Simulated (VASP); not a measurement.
# RPA total energies of TiSe2, part 6 of 6

How do cheaper functionals compare with the RPA for TiSe2, and at what cost? The scan starts from a database cell, scaled to the smallest volume of the series. The cell is of the CdI2 type, one of the forms listed for this formula. The start is a cell from a database of measured crystal structures.

VASP 6.6.1, plane waves and PAW; the level of theory is named at each step.

Still holding for the runs below: This run has no spin polarisation, although Ti can carry a moment. The k-mesh is coarse for exact exchange; levels may shift by about 0.1 eV on a finer one.

So far. Step 28 (Empty bands, volume ratio 1.07): WAVECAR now holds 1368 bands for 24 electrons. Step 29 (RPA correlation, volume ratio 1.07): Extrapolated by the program to an infinite response cutoff, the correlation energy is -13.308 eV an atom, +16 meV against the point before.

## Step 30: Orbitals for comparison: HSE06, volume ratio 1.07 (continued)

Level of this step: PBE, no spin polarisation; plane waves and PAW (Se_GW, Ti_sv_GW) (VASP).

From OUTCAR (step 30):

```text
  Total       -1.9530383     -1.9530383     -1.0960718      0.0000000      0.0000000     -0.0000000
  in kB      -44.9823073    -44.9823073    -25.2446871      0.0000000      0.0000000     -0.0000000
  external PRESSURE =     -38.4031006 kB  Pullay stress =       0.0000000 kB

 POSITION                                       TOTAL-FORCE (eV/Angst)
 -----------------------------------------------------------------------------------
      1.80833      1.04404      4.57378        -0.000000      0.000000      0.481217
     -0.00000      2.08808      1.56717        -0.000000     -0.000000     -0.481217
      0.00000      0.00000      0.00000         0.000000      0.000000      0.000000
 -----------------------------------------------------------------------------------
    total drift:                               -0.000000     -0.000000      0.000000

  FREE ENERGIE OF THE ION-ELECTRON SYSTEM (eV)
  ---------------------------------------------------
  free  energy   TOTEN  =       -20.3284557676 eV

  energy  without entropy=      -20.3266962055  energy(sigma->0) =      -20.32757599

[... 2 parts as in an earlier step ...]

[... 1 further part left out ...]
[key lines of the parts left out:]
E-fermi :   4.1884
```

The run ends at a pressure of -3.84 GPa, with forces up to 0.48 eV/Å.

## Step 31: Comparison: HSE06, volume ratio 1.07

This step: HSE06, no spin polarisation; plane waves and PAW (Se_GW, Ti_sv_GW) (VASP 6.6.1).

The comparison at this point.

INCAR reads:

```
SYSTEM = TiSe2
PREC = Accurate
ENCUT = 430
EDIFF = 1E-06
NELM = 100
ISMEAR = 0
SIGMA = 0.05
LREAL = .FALSE.
ALGO = Normal
LHFCALC = .TRUE.
AEXX = 0.25
GGA = PE
HFSCREEN = 0.2
LASPH = .TRUE.
NBANDS = 18
PRECFOCK = Fast
LWAVE = .FALSE.
LCHARG = .FALSE.
KPAR = 4
```

POSCAR reads:

```
TiSe2
1.0
    3.6166530546      0.0000000000      0.0000000000
   -1.8083265273      3.1321134220      0.0000000000
    0.0000000000      0.0000000000      6.1409459671
Se Ti
2 1
Direct
    0.6666666667      0.3333333333      0.7448000000
    0.3333333333      0.6666666667      0.2552000000
    0.0000000000      0.0000000000      0.0000000000
```

KPOINTS reads:

```
Automatic mesh
0
Gamma
5 5 3
0 0 0
```

The projector-augmented-wave data sets are Se_GW and Ti_sv_GW (PBE family, release 64).

The WAVECAR or CHGCAR of an earlier step is read.

Launch:

```sh
> mpirun -np 4 vasp_std
```

The program printed:

```text
[... set-up lines as in an earlier step ...]
 entering main loop
       N       E                     dE             d eps       ncg     rms          rms(c)
DAV:   1    -0.244537710551E+02   -0.24454E+02   -0.25192E+00   658   0.245E+01    0.319E+00
DAV:   2    -0.241611685044E+02    0.29260E+00   -0.21806E+00   600   0.212E+01    0.169E+00
DAV:   3    -0.241730267303E+02   -0.11858E-01   -0.29009E-01   620   0.912E+00    0.469E-01
DAV:   4    -0.241883452570E+02   -0.15319E-01   -0.15266E-02   632   0.106E+00    0.361E-01
[...]
DAV:   9    -0.241862336761E+02    0.75897E-05   -0.64354E-05   624   0.144E-01    0.252E-02
DAV:  10    -0.241862364463E+02   -0.27702E-05   -0.55249E-06   616   0.253E-02    0.150E-02
DAV:  11    -0.241862361020E+02    0.34431E-06   -0.56223E-06   480   0.327E-02
   1 F= -.24186236E+02 E0= -.24186184E+02  d E =-.104682E-03
```

Elapsed: 1.7 min, on 4 MPI ranks of Intel Xeon 6975P-C (Granite Rapids), shared host; peak memory 1.1 GiB.

OUTCAR, selected parts (step 31):

```text
 POSITION                                       TOTAL-FORCE (eV/Angst)
 -----------------------------------------------------------------------------------
      1.80833      1.04404      4.57378        -0.000000      0.000000      1.002926
     -0.00000      2.08808      1.56717         0.000000     -0.000000     -1.002926
      0.00000      0.00000      0.00000        -0.000000      0.000000      0.000000
 -----------------------------------------------------------------------------------
    total drift:                                0.000003      0.000003     -0.000004

  FREE ENERGIE OF THE ION-ELECTRON SYSTEM (eV)
  ---------------------------------------------------
  free  energy   TOTEN  =       -24.1862361020 eV

  energy  without entropy=      -24.1861314202  energy(sigma->0) =      -24.18618376

[... 2 parts as in an earlier step ...]

[... 1 further part left out ...]
[key lines of the parts left out:]
E-fermi :   4.2461
```

Its energy is -8.0621 eV an atom, on a zero of its own.

## Step 32: Summary

This step: exact exchange and RPA correlation on PBE orbitals, beside HSE06; plane waves and PAW (VASP 6.6.1).

No new run; the numbers come from the runs before.

Numbers from this step:

```yaml
equilibrium_volume_exx_rpa: 21.55 Å³/atom
bulk_modulus: 86.39 GPa
```

The energy above the lowest point by volume; values in meV/atom:

| volume (Å³/atom) | PBE | EXX | EXX+RPA | HSE06 |
| --- | --- | --- | --- | --- |
| 20.37 | 35.3 | 63.4 | 19.5 | 23.3 |
| 21.02 | 11.9 | 27.5 | 3.83 | 6.38 |
| 21.67 | 0.716 | 7.14 | 0 | 0 |
| 22.32 | 0 | 0 | 7.07 | 4.08 |
| 23.19 | 12.8 | 5.68 | 28.9 | 22.7 |

Cost is wall time times ranks on a shared host; the EXX and RPA rows hold the orbitals run too, the hybrid row not its starting run, and runs of a few seconds are mostly start-up. Fits of the equation of state:

| level | V0 (Å³/atom) | B0 (GPa) | fit error (meV/atom) | minimum inside the series | cost a point (core minutes) |
| --- | --- | --- | --- | --- | --- |
| PBE | 22.04 | 79.98 | 0.004858 | yes | 0.23 |
| EXX | 22.44 | 83.26 | 0.07485 | yes | 2.78 |
| EXX+RPA | 21.55 | 86.39 | 0.1228 | yes | 134.3 |
| HSE06 | 21.73 | 80.63 | 0.1047 | yes | 7.69 |

## Step 33: Results

```
PBE     : V0 22.04 Å³/atom, B0 80.0 GPa
EXX     : V0 22.44 Å³/atom, B0 83.3 GPa
EXX+RPA : V0 21.55 Å³/atom, B0 86.4 GPa
HSE06   : V0 21.73 Å³/atom, B0 80.6 GPa
```

In words: Exact exchange with RPA correlation puts the minimum at 21.55 Å³ an atom, with a bulk modulus of 86.4 GPa. PBE puts the volume 2.3 % above EXX+RPA, at roughly 1/584 of its cost. HSE06 puts the volume 0.86 % above EXX+RPA, at roughly 1/17 of its cost. Correlation shrinks the exact-exchange volume by 4.0 %. Mesh, ENCUT and response cutoff weren't varied, and the extrapolation in the response cutoff changes with the volume, so small differences in volume between the levels aren't resolved. Exact exchange and correlation are taken on one coarse mesh and aren't self-consistent; the correlation energy is extrapolated in the response cutoff by the program, which at the first volume adds -1298 meV an atom to the value at the highest cutoff and varies with the volume; a small fit error says nothing about that part. NBANDS follows the largest plane-wave count of any k point, which rises in steps with the volume. The cheaper functionals share the mesh, and the fits are third-order Birch-Murnaghan curves. The atoms weren't relaxed and carry forces of up to 0.82 eV/Å at PBE in the first static run, so the numbers belong to the given coordinates, and a relaxation would change them.

[Lines on the potential files, build, host, timing and source positions are cut from VASP's logs without a mark.]

[Logs are printed without paths, hosts, clocks, repeated set-up lines and the standing remarks that a program may print on its own settings, such as how far it seeks lower states.]

[Hosts, paths, dates, database ids (printed as entryN), source tags and the programs' standing remarks are cut or masked in the printed files.]

[Pressures printed for these runs are not shown converged in the cutoff: they can be off by several GPa and have the wrong sign.]
